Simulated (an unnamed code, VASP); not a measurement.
# Cross-check of Cu (monovacancy in Cu) between VASP and the unnamed code

One calculation is typed for both programs; each brings its own data sets. How far apart do they land? Of the first pair: The structure shown is the start of the unnamed-code relaxation below; VASP solves that cell, so the two are compared at the walk's first step.

Method: plane waves, with VASP 6.6.1 beside it; PBEsol, in the unnamed code.

### Step 1. The starting structure

The cell holds 63 atoms: 63 Cu. Cell: a = 10.081 Å, b = 10.081 Å, c = 10.081 Å, α = 60.0°, β = 60.0°, γ = 60.0°. It derives from Cu (Cu (Fm-3m)). Nearest the centre at fractional (0.500, 0.500, 0.500): Cu27 at 2.52 Å, Cu39 at 2.52 Å, Cu42 at 2.52 Å, Cu31 at 2.52 Å, Cu54 at 2.52 Å, Cu45 at 2.52 Å, Cu28 at 2.52 Å, Cu57 at 2.52 Å.

### Step 2. The unnamed code: relaxation, PBEsol

The unnamed code runs on its default PAW (the set named soft_2) files.

The two programs are compared at the cell with which this relaxation starts, whose forces are those of its first step.

The input, input.yaml:

```yaml
relax:
  f_tol: 0.02
  max_steps: 80
  escape_saddle: false
crystal:
  lattice:
    - [0.0, 7.12805788, 7.12805788]
    - [7.12805788, 0.0, 7.12805788]
    - [7.12805788, 7.12805788, 0.0]
  atoms:
    - { symbol: Cu, position: [0.0, 0.0, 0.0] }
    - { symbol: Cu, position: [0.0, 0.0, 0.25] }
    - { symbol: Cu, position: [0.0, 0.0, 0.5] }
    - { symbol: Cu, position: [0.0, 0.0, 0.75] }
    - { symbol: Cu, position: [0.0, 0.25, 0.0] }
    - { symbol: Cu, position: [0.0, 0.25, 0.25] }
    - { symbol: Cu, position: [0.0, 0.25, 0.5] }
    - { symbol: Cu, position: [0.0, 0.25, 0.75] }
    - { symbol: Cu, position: [0.0, 0.5, 0.0] }
    - { symbol: Cu, position: [0.0, 0.5, 0.25] }
    - { symbol: Cu, position: [0.0, 0.5, 0.5] }
    - { symbol: Cu, position: [0.0, 0.5, 0.75] }
    - { symbol: Cu, position: [0.0, 0.75, 0.0] }
    - { symbol: Cu, position: [0.0, 0.75, 0.25] }
    - { symbol: Cu, position: [0.0, 0.75, 0.5] }
    - { symbol: Cu, position: [0.0, 0.75, 0.75] }
    - { symbol: Cu, position: [0.25, 0.0, 0.0] }
    - { symbol: Cu, position: [0.25, 0.0, 0.25] }
    - { symbol: Cu, position: [0.25, 0.0, 0.5] }
    - { symbol: Cu, position: [0.25, 0.0, 0.75] }
    - { symbol: Cu, position: [0.25, 0.25, 0.0] }
    - { symbol: Cu, position: [0.25, 0.25, 0.25] }
    - { symbol: Cu, position: [0.25, 0.25, 0.5] }
    - { symbol: Cu, position: [0.25, 0.25, 0.75] }
    - { symbol: Cu, position: [0.25, 0.5, 0.0] }
    - { symbol: Cu, position: [0.25, 0.5, 0.25] }
    - { symbol: Cu, position: [0.25, 0.5, 0.5] }
    - { symbol: Cu, position: [0.25, 0.5, 0.75] }
    - { symbol: Cu, position: [0.25, 0.75, 0.0] }
    - { symbol: Cu, position: [0.25, 0.75, 0.25] }
    - { symbol: Cu, position: [0.25, 0.75, 0.5] }
    - { symbol: Cu, position: [0.25, 0.75, 0.75] }
    - { symbol: Cu, position: [0.5, 0.0, 0.0] }
    - { symbol: Cu, position: [0.5, 0.0, 0.25] }
    - { symbol: Cu, position: [0.5, 0.0, 0.5] }
    - { symbol: Cu, position: [0.5, 0.0, 0.75] }
    - { symbol: Cu, position: [0.5, 0.25, 0.0] }
    - { symbol: Cu, position: [0.5, 0.25, 0.25] }
    - { symbol: Cu, position: [0.5, 0.25, 0.5] }
    - { symbol: Cu, position: [0.5, 0.25, 0.75] }
    - { symbol: Cu, position: [0.5, 0.5, 0.0] }
    - { symbol: Cu, position: [0.5, 0.5, 0.25] }
    - { symbol: Cu, position: [0.5, 0.5, 0.75] }
    - { symbol: Cu, position: [0.5, 0.75, 0.0] }
    - { symbol: Cu, position: [0.5, 0.75, 0.25] }
    - { symbol: Cu, position: [0.5, 0.75, 0.5] }
    - { symbol: Cu, position: [0.5, 0.75, 0.75] }
    - { symbol: Cu, position: [0.75, 0.0, 0.0] }
    - { symbol: Cu, position: [0.75, 0.0, 0.25] }
    - { symbol: Cu, position: [0.75, 0.0, 0.5] }
    - { symbol: Cu, position: [0.75, 0.0, 0.75] }
    - { symbol: Cu, position: [0.75, 0.25, 0.0] }
    - { symbol: Cu, position: [0.75, 0.25, 0.25] }
    - { symbol: Cu, position: [0.75, 0.25, 0.5] }
    - { symbol: Cu, position: [0.75, 0.25, 0.75] }
    - { symbol: Cu, position: [0.75, 0.5, 0.0] }
    - { symbol: Cu, position: [0.75, 0.5, 0.25] }
    - { symbol: Cu, position: [0.75, 0.5, 0.5] }
    - { symbol: Cu, position: [0.75, 0.5, 0.75] }
    - { symbol: Cu, position: [0.75, 0.75, 0.0] }
    - { symbol: Cu, position: [0.75, 0.75, 0.25] }
    - { symbol: Cu, position: [0.75, 0.75, 0.5] }
    - { symbol: Cu, position: [0.75, 0.75, 0.75] }
basis:
  ecutwfc: 420
  xc_grid: 2
hamiltonian:
  xc: pbesol
kpoints:
  mp_grid: { grid: [3, 3, 3] }
scf:
  occupations: { method: methfessel_paxton, width: 0.1 }
  max_iter: 120
output:
  forces: true
checkpoint:
  write: "../relax.run"
  compress: false
  write_wavefunctions: true
  write_every: 100000
```

Started as:

```bash
> dft run input.yaml --threads 4 --pin off --max-ram 14131MiB --backend cpu --events-out ev --progress --plain --runs-dir out
```

Numbers of over 12 decimals in the logs are rounded to 6 here.

The program printed:

```text
Engine: dft, x86_64-unknown-linux-gnu
Pseudopotentials: kind: paw
Pseudopotential: Cu, paw, valence charge 19, recommended cutoff 420 eV (normal), Cu.paw
Functional definition: PBEsol
  exchange = pbesol_x
  correlation = pbesol_c
Crystal: 63 atoms, lattice volume = 724.342 Å³
Basis set: ecut = 420 eV, 14163 PW (Γ), exchange–correlation on 144×144×144 points (8 copies of the dense FFT grid, shifted against one another)
Bands: 719, of which v1, the nominal top of the filled ones, is band 599 counted from 1 (598 counted from 0)
Symmetry: 48 space group operations
Space group: Fm-3m (ITA 225), of the structure as read, at distance tolerance 9.0e-5 Å
k-points: 4 of 27
Non-local potential: Cu, projectors of the file, l = 0: 3, l = 1: 2, l = 2: 3, l = 3: 1
PAW form: soft (Blöchl's): semilocal exchange-correlation on the pseudo side does not see the compensation charge
PAW frozen core: Cu, regenerated for the run's functional, and the local potential with it (the file was generated under x = pbe(κ = 0.804, μ = 0.219515), c = pbe(β = 0.066725))
PAW one-centre angular grid: Cu, 590 points (default); XC on 64 Gauss nodes
Initial density: superposition of atomic densities (neutral atoms: chi_scale 0, normalization atom), corrected by the library's trained network
Initial wavefunctions: pseudopotential atomic-orbital guess
Functional: x = pbesol(κ = 0.804, μ = 0.123457), c = pbesol(β = 0.046)
SCF iter   1: F=—  HF=-415091.514973 eV  |F-HF|=—  |Δ(HF+E_count)|=         —  Δρ=2.15e-2  dr2=1.76e0  ethr=1.77e-3  ⟨swp⟩=5.0  Hψ=9523  notcnv=0  defer=169
preconditioner: auto → Kerker (q_TF=auto, 2.967 Å⁻¹)  [metal: Δε(μ)=0.037 eV  Ē_g=10.265 eV  σ=0.100 eV  W_gap=0.30  n_scr=330 (ndim 8)  ℏωp=36.3 eV  f_vac=0.007  D(μ)=16.83/eV (n_scr^D=112)]
SCF iter   2: F=—  HF=-415091.135603 eV  |F-HF|=—  |Δ(HF+E_count)|=   3.79e-1  S|Δr|=    0.00e0  Δρ=2.45e-3  dr2=4.17e-2  ethr=1.47e-4  ⟨swp⟩=2.0  Hψ=4547  notcnv=0  defer=424
SCF iter   3: F=—  HF=-415091.119031 eV  |F-HF|=—  |Δ(HF+E_count)|=   1.66e-2  S|Δr|=    0.00e0  Δρ=2.41e-3  dr2=3.50e-2  ethr=3.48e-6  ⟨swp⟩=2.8  Hψ=4686  notcnv=0  defer=424
SCF iter   4: F=—  HF=-415091.108107 eV  |F-HF|=—  |Δ(HF+E_count)|=   1.09e-2  S|Δr|=    0.00e0  Δρ=3.18e-4  dr2=1.75e-3  ethr=2.93e-6  ⟨swp⟩=2.0  Hψ=3659  notcnv=0  defer=424
SCF iter   5: F=—  HF=-415091.108213 eV  |F-HF|=—  |Δ(HF+E_count)|=   1.06e-4  S|Δr|=    0.00e0  Δρ=2.04e-4  dr2=3.79e-4  ethr=1.47e-7  ⟨swp⟩=2.0  Hψ=3808  notcnv=0  defer=424
SCF iter   6: F=—  HF=-415091.108156 eV  |F-HF|=—  |Δ(HF+E_count)|=   5.63e-5  S|Δr|=    0.00e0  Δρ=1.23e-4  dr2=2.22e-4  ethr=3.17e-8  ⟨swp⟩=2.0  Hψ=3954  notcnv=0  defer=424
SCF iter   7: F=—  HF=-415091.108139 eV  |F-HF|=—  |Δ(HF+E_count)|=   1.70e-5  S|Δr|=    0.00e0  Δρ=2.47e-5  dr2=1.09e-5  ethr=1.85e-8  ⟨swp⟩=2.0  Hψ=3622  notcnv=0  defer=424
SCF iter   8: F=-415091.108136 eV  HF=-415091.108138 eV  |F-HF|=2.27e-6  |Δ(HF+E_count)|=   1.05e-6  S|Δr|=    0.00e0  Δρ=1.01e-5  dr2=2.90e-6  ethr=8.35e-10  ⟨swp⟩=3.2  Hψ=7210  notcnv=0
SCF 1 converged in 8 iterations: F = -415091.108136 eV  dr2 = 2.90e-6
  greatest PAW one-centre occupation: 1.000 electrons in one spin orbital (limit 2), on the Cu atom at site 57 (counted from 0), in its partial waves of l = 0
relax step   1: F+E_penalty+E_count = -415091.10813610 eV  Δ(F+E_penalty+E_count) = +0.000e0 eV  max|allowed force component| = 1.261e-1 eV/Å  Δτ_max = 0.0000 Å  (8 SCF iters, dr2 threshold 1.00e-5 eV, accepted)
Initial density: handed on by an earlier stage of this run
Initial wavefunctions: those handed on with the density
iter 1 solved again at ethr=2.82e-7 eV; its pass at ethr=3.10e-3 eV (dr2=3.37e-3 eV) is discarded
SCF iter   1: F=—  HF=-415091.127726 eV  |F-HF|=—  |Δ(HF+E_count)|=         —  Δρ=1.01e-3  dr2=3.47e-3  ethr=2.82e-7  ⟨swp⟩=2.2  Hψ=9596  notcnv=0  defer=316
preconditioner: auto → Kerker (q_TF=auto, 2.967 Å⁻¹)  [metal: Δε(μ)=0.069 eV  Ē_g=10.351 eV  σ=0.100 eV  W_gap=0.47  n_scr=330 (ndim 8)  ℏωp=36.3 eV  f_vac=0.007  D(μ)=16.97/eV (n_scr^D=112)]
SCF iter   2: F=—  HF=-415091.126653 eV  |F-HF|=—  |Δ(HF+E_count)|=   1.07e-3  S|Δr|=    0.00e0  Δρ=5.70e-4  dr2=1.47e-3  ethr=2.82e-7  ⟨swp⟩=2.0  Hψ=2520  notcnv=0  defer=316
SCF iter   3: F=—  HF=-415091.126158 eV  |F-HF|=—  |Δ(HF+E_count)|=   4.95e-4  S|Δr|=    0.00e0  Δρ=9.98e-5  dr2=2.90e-4  ethr=1.23e-7  ⟨swp⟩=2.0  Hψ=4626  notcnv=0  defer=316
SCF iter   4: F=—  HF=-415091.125519 eV  |F-HF|=—  |Δ(HF+E_count)|=   6.39e-4  S|Δr|=    0.00e0  Δρ=6.50e-5  dr2=8.42e-5  ethr=2.42e-8  ⟨swp⟩=2.0  Hψ=3641  notcnv=0  defer=316
SCF iter   5: F=—  HF=-415091.125507 eV  |F-HF|=—  |Δ(HF+E_count)|=   1.22e-5  S|Δr|=    0.00e0  Δρ=1.89e-5  dr2=1.26e-5  ethr=7.03e-9  ⟨swp⟩=2.0  Hψ=3788  notcnv=0  defer=316
[...]
--- Relaxed structure (4 steps of the walk, 4 accepted, 0 SCFs on fresh bases) ---
  F+E_penalty+E_count = -415091.13925212 eV   max|allowed force component| = 3.659e-3 eV/Å
  atoms:
    - { symbol: Cu, position: [0, 0, 0] }
    - { symbol: Cu, position: [0, 0, 0.249664] }
    - { symbol: Cu, position: [0, 0, 0.5] }
    - { symbol: Cu, position: [0, 0, 0.750336] }
    - { symbol: Cu, position: [0.0, 0.249664, 0.0] }
    - { symbol: Cu, position: [-0.000689263, 0.250266, 0.250266] }
    - { symbol: Cu, position: [-0.000689263, 0.250266, 0.500157] }
    - { symbol: Cu, position: [4.163336342344337e-17, 0.249664, 0.750336] }
    - { symbol: Cu, position: [0.0, 0.5, 0.0] }
    - { symbol: Cu, position: [-0.000689263, 0.500157, 0.250266] }
    - { symbol: Cu, position: [0.0, 0.5, 0.5] }
    - { symbol: Cu, position: [0.000689263, 0.499843, 0.749734] }
    - { symbol: Cu, position: [0.0, 0.750336, 0.0] }
    - { symbol: Cu, position: [5.551115123125783e-17, 0.750336, 0.249664] }
    - { symbol: Cu, position: [0.000689263, 0.749734, 0.499843] }
    - { symbol: Cu, position: [0.000689263, 0.749734, 0.749734] }
    - { symbol: Cu, position: [0.249664, 0.0, 0.0] }
    - { symbol: Cu, position: [0.250266, -0.000689263, 0.250266] }
    - { symbol: Cu, position: [0.250266, -0.000689263, 0.500157] }
    - { symbol: Cu, position: [0.249664, 4.163336342344337e-17, 0.750336] }
    - { symbol: Cu, position: [0.250266, 0.250266, -0.000689263] }
    - { symbol: Cu, position: [0.25, 0.25, 0.25] }
    - { symbol: Cu, position: [0.250266, 0.250266, 0.500157] }
    - { symbol: Cu, position: [0.250516, 0.250516, 0.749484] }
[...]
- { symbol: Cu, position: [0.749734, 0.499843, 0.000689263] }
    - { symbol: Cu, position: [0.747479, 0.5, 0.252521] }
    - { symbol: Cu, position: [0.747479, 0.5, 0.5] }
    - { symbol: Cu, position: [0.749734, 0.499843, 0.749734] }
    - { symbol: Cu, position: [0.749734, 0.749734, 0.000689263] }
    - { symbol: Cu, position: [0.749484, 0.749484, 0.250516] }
    - { symbol: Cu, position: [0.749734, 0.749734, 0.499843] }
    - { symbol: Cu, position: [0.75, 0.75, 0.75] }
```

It took 2.6 min on 4 threads of AMD EPYC 7R13 (Zen 3), shared host; peak memory 10 GiB.

### Step 3. VASP: single point, PBEsol, start cell, pair 1

The same cell, functional, mesh and smearing now go to VASP, with its own data sets.

Lines of VASP's logs that name or quote its potential files are left out.

The input, INCAR:

```
SYSTEM = Cu
PREC = Accurate
ENCUT = 520
EDIFF = 1E-06
NELM = 120
ISMEAR = 1
SIGMA = 0.1
LREAL = Auto
ALGO = Normal
GGA = PS
NBANDS = 408
LASPH = .TRUE.
LORBIT = 11
LWAVE = .FALSE.
LCHARG = .FALSE.
ISIF = 2
GGA_COMPAT = .FALSE.
KPAR = 4
```

The input, POSCAR:

```
Cu
1.0
    0.0000000000      7.1280578849      7.1280578849
    7.1280578849      0.0000000000      7.1280578849
    7.1280578849      7.1280578849      0.0000000000
Cu
63
Direct
    0.0000000000      0.0000000000      0.0000000000
    0.0000000000      0.0000000000      0.2499999960
    0.0000000000      0.0000000000      0.5000000000
    0.0000000000      0.0000000000      0.7500000040
    0.0000000000      0.2499999960      0.0000000000
    0.0000000020      0.2499999980      0.2499999980
    0.0000000020      0.2499999980      0.5000000020
    0.0000000000      0.2499999960      0.7500000040
    0.0000000000      0.5000000000      0.0000000000
    0.0000000020      0.5000000020      0.2499999980
    0.0000000000      0.5000000000      0.5000000000
    0.9999999980      0.4999999980      0.7500000020
    0.0000000000      0.7500000040      0.0000000000
    0.0000000000      0.7500000040      0.2499999960
    0.9999999980      0.7500000020      0.4999999980
    0.9999999980      0.7500000020      0.7500000020
    0.2499999960      0.0000000000      0.0000000000
    0.2499999980      0.0000000020      0.2499999980
    0.2499999980      0.0000000020      0.5000000020
    0.2499999960      0.0000000000      0.7500000040
    0.2499999980      0.2499999980      0.0000000020
    0.2500000000      0.2500000000      0.2500000000
    0.2499999980      0.2499999980      0.5000000020
    0.2499999960      0.2499999960      0.7500000040
    0.2499999980      0.5000000020      0.0000000020
    0.2499999980      0.5000000020      0.2499999980
    0.2499999960      0.5000000000      0.5000000000
    0.2499999960      0.5000000000      0.7500000040
    0.2499999960      0.7500000040      0.0000000000
    0.2499999960      0.7500000040      0.2499999960
    0.2499999960      0.7500000040      0.5000000000
    0.2499999960      0.7500000040      0.7500000040
    0.5000000000      0.0000000000      0.0000000000
    0.5000000020      0.0000000020      0.2499999980
    0.5000000000      0.0000000000      0.5000000000
    0.4999999980      0.9999999980      0.7500000020
    0.5000000020      0.2499999980      0.0000000020
    0.5000000020      0.2499999980      0.2499999980
    0.5000000000      0.2499999960      0.5000000000
    0.5000000000      0.2499999960      0.7500000040
    0.5000000000      0.5000000000      0.0000000000
    0.5000000000      0.5000000000      0.2499999960
    0.5000000000      0.5000000000      0.7500000040
    0.4999999980      0.7500000020      0.9999999980
    0.5000000000      0.7500000040      0.2499999960
    0.5000000000      0.7500000040      0.5000000000
    0.4999999980      0.7500000020      0.7500000020
    0.7500000040      0.0000000000      0.0000000000
    0.7500000040      0.0000000000      0.2499999960
    0.7500000020      0.9999999980      0.4999999980
    0.7500000020      0.9999999980      0.7500000020
    0.7500000040      0.2499999960      0.0000000000
    0.7500000040      0.2499999960      0.2499999960
    0.7500000040      0.2499999960      0.5000000000
    0.7500000040      0.2499999960      0.7500000040
    0.7500000020      0.4999999980      0.9999999980
    0.7500000040      0.5000000000      0.2499999960
    0.7500000040      0.5000000000      0.5000000000
    0.7500000020      0.4999999980      0.7500000020
    0.7500000020      0.7500000020      0.9999999980
    0.7500000040      0.7500000040      0.2499999960
    0.7500000020      0.7500000020      0.4999999980
    0.7500000000      0.7500000000      0.7500000000
```

The input, KPOINTS:

```
Automatic mesh
0
Gamma
3 3 3
0 0 0
```

PAW data sets: Cu (PBE family, release 64).

Started as:

```bash
> mpirun -np 8 vasp_std
```

The program printed:

```text
[banner, memory and clock lines left out]
running    8 mpi-ranks, on    1 nodes
[...]
|                                                                             |
|           W    W    AA    RRRRR   N    N  II  N    N   GGGG   !!!           |
|           W    W   A  A   R    R  NN   N  II  NN   N  G    G  !!!           |
|           W    W  A    A  R    R  N N  N  II  N N  N  G       !!!           |
|           W WW W  AAAAAA  RRRRR   N  N N  II  N  N N  G  GGG   !            |
|           WW  WW  A    A  R   R   N   NN  II  N   NN  G    G                |
|           W    W  A    A  R    R  N    N  II  N    N   GGGG   !!!           |
|                                                                             |
|     For optimal performance we recommend to set                             |
|       NCORE = 2 up to number-of-cores-per-socket                            |
|     NCORE specifies how many cores store one orbital (NPAR=cpu/NCORE).      |
|     This setting can greatly improve the performance of VASP for DFT.       |
[...]
|                                                                             |
|     You enforced a specific xc type in the INCAR file but a different       |
|     [... a line on the potential file left out ...]
|     I HOPE YOU KNOW WHAT YOU ARE DOING!                                     |
|                                                                             |

 LDA part: xc-table for (Slater+PW92), standard interpolation
 POSCAR, INCAR and KPOINTS ok, starting setup
[...]
entering main loop
       N       E                     dE             d eps       ncg     rms          rms(c)
DAV:   1     0.830846574821E+04    0.83085E+04   -0.26490E+05  3264   0.306E+03
DAV:   2     0.146362364257E+04   -0.68448E+04   -0.66343E+04  3264   0.719E+02
DAV:   3    -0.159588201327E+03   -0.16232E+04   -0.15332E+04  3264   0.329E+02
DAV:   4    -0.333181490457E+03   -0.17359E+03   -0.15796E+03  3424   0.138E+02
[...]
DAV:  18    -0.269899368698E+03    0.56052E-05   -0.36036E-05  3584   0.411E-02    0.999E-03
DAV:  19    -0.269899369664E+03   -0.96600E-06   -0.14289E-05  3400   0.311E-02    0.898E-03
DAV:  20    -0.269899370091E+03   -0.42689E-06   -0.36469E-06  2704   0.149E-02
   1 F= -.26989937E+03 E0= -.26991038E+03  d E =0.330383E-01
```

Parts of OUTCAR (step 3):

```text
  Total       -0.3861796     -0.3861796     -0.3861796     -0.0000000      0.0000000     -0.0000000
  in kB       -0.8541935     -0.8541935     -0.8541935     -0.0000000      0.0000000     -0.0000000
  external PRESSURE =      -0.8541935 kB  Pullay stress =       0.0000000 kB

 POSITION                                       TOTAL-FORCE (eV/Angst)
 -----------------------------------------------------------------------------------
      0.00000      0.00000      0.00000         0.000000      0.000000      0.000000
      1.78201      1.78201      0.00000        -0.032625     -0.032625      0.000000
      3.56403      3.56403      0.00000         0.000000      0.000000      0.000000
      5.34604      5.34604      0.00000         0.032625      0.032625      0.000000
      1.78201      0.00000      1.78201        -0.032625      0.000000     -0.032625
      3.56403      1.78201      1.78201         0.019433     -0.012069     -0.012069
      5.34604      3.56403      1.78201         0.012069     -0.019433     -0.012069
      7.12806      5.34604      1.78201         0.000000      0.032625     -0.032625
      3.56403      0.00000      3.56403         0.000000      0.000000      0.000000
      5.34604      1.78201      3.56403         0.012069     -0.012069     -0.019433
      7.12806      3.56403      3.56403         0.000000      0.000000      0.000000
      8.91007     12.47410     10.69209        -0.012069      0.012069      0.019433
      5.34604      0.00000      5.34604         0.032625      0.000000      0.032625
      7.12806      1.78201      5.34604         0.000000     -0.032625      0.032625
[...]
-----------------------------------------------------------------------------------
    total drift:                                0.000000      0.000000     -0.000000

  FREE ENERGIE OF THE ION-ELECTRON SYSTEM (eV)
  ---------------------------------------------------
  free  energy   TOTEN  =      -269.8993700912 eV

  energy  without entropy=     -269.9324084376  energy(sigma->0) =     -269.91038287

[... 1 further part left out ...]
```

The run ends at a pressure of -0.09 GPa, with forces up to 0.18 eV/Å.

### Step 4. Comparison

Known differences besides the potentials themselves: the data sets hold 1197 valence electrons in the unnamed code (on its default PAW (the set named soft_2) files) and 693 in VASP; the cutoff is 420 eV in the unnamed code and 520 eV in VASP (PREC = Accurate, projectors in real space); the unnamed code makes its cores anew for this functional, VASP keeps those of its PBE data sets. Total energies have different zeros and are not compared.

Forces on 10 of the 63 atoms, those with the largest forces and the largest differences (eV/Å; atoms numbered as in POSCAR):

```csv
atom,"unnamed code x, y, z","VASP x, y, z"
Cu24,"0.000, 0.000, 0.062","0.000, 0.000, 0.053"
Cu27,"0.000, 0.126, 0.126","0.000, 0.131, 0.131"
Cu28,"-0.126, 0.000, 0.126","-0.131, 0.000, 0.131"
Cu30,"0.000, 0.062, 0.000","0.000, 0.053, 0.000"
Cu31,"-0.126, 0.126, 0.000","-0.131, 0.131, 0.000"
Cu32,"-0.062, 0.000, 0.000","-0.053, 0.000, 0.000"
Cu40,"0.000, -0.126, 0.126","0.000, -0.131, 0.131"
Cu42,"0.126, 0.126, 0.000","0.131, 0.131, 0.000"
Cu43,"-0.126, -0.126, 0.000","-0.131, -0.131, 0.000"
Cu45,"0.000, 0.126, -0.126","0.000, 0.131, -0.131"
```

The forces differ by 2.6 meV/Å r.m.s., which is 5.2 % of the r.m.s. force of 0.050 eV/Å (both taken over all components).

### Step 5. The unnamed code: relaxation, PBEsol

This run makes the geometry at which the two programs are then compared.

The structure compared here is the end of the unnamed-code relaxation.

This is the run of step 2 again, met here at its other cell.

[end of part 1 of 2]

[Lines on the potential files, build, host, timing and source positions are cut from VASP's logs without a mark.]

[Logs are printed without paths, hosts, clocks, repeated set-up lines and the standing remarks that a program may print on its own settings, such as how far it seeks lower states.]

[Hosts, paths, dates, database ids (printed as entryN), source tags and the programs' standing remarks are cut or masked in the printed files.]

[VASP runs that did not converge can be left out without a line of their own.]
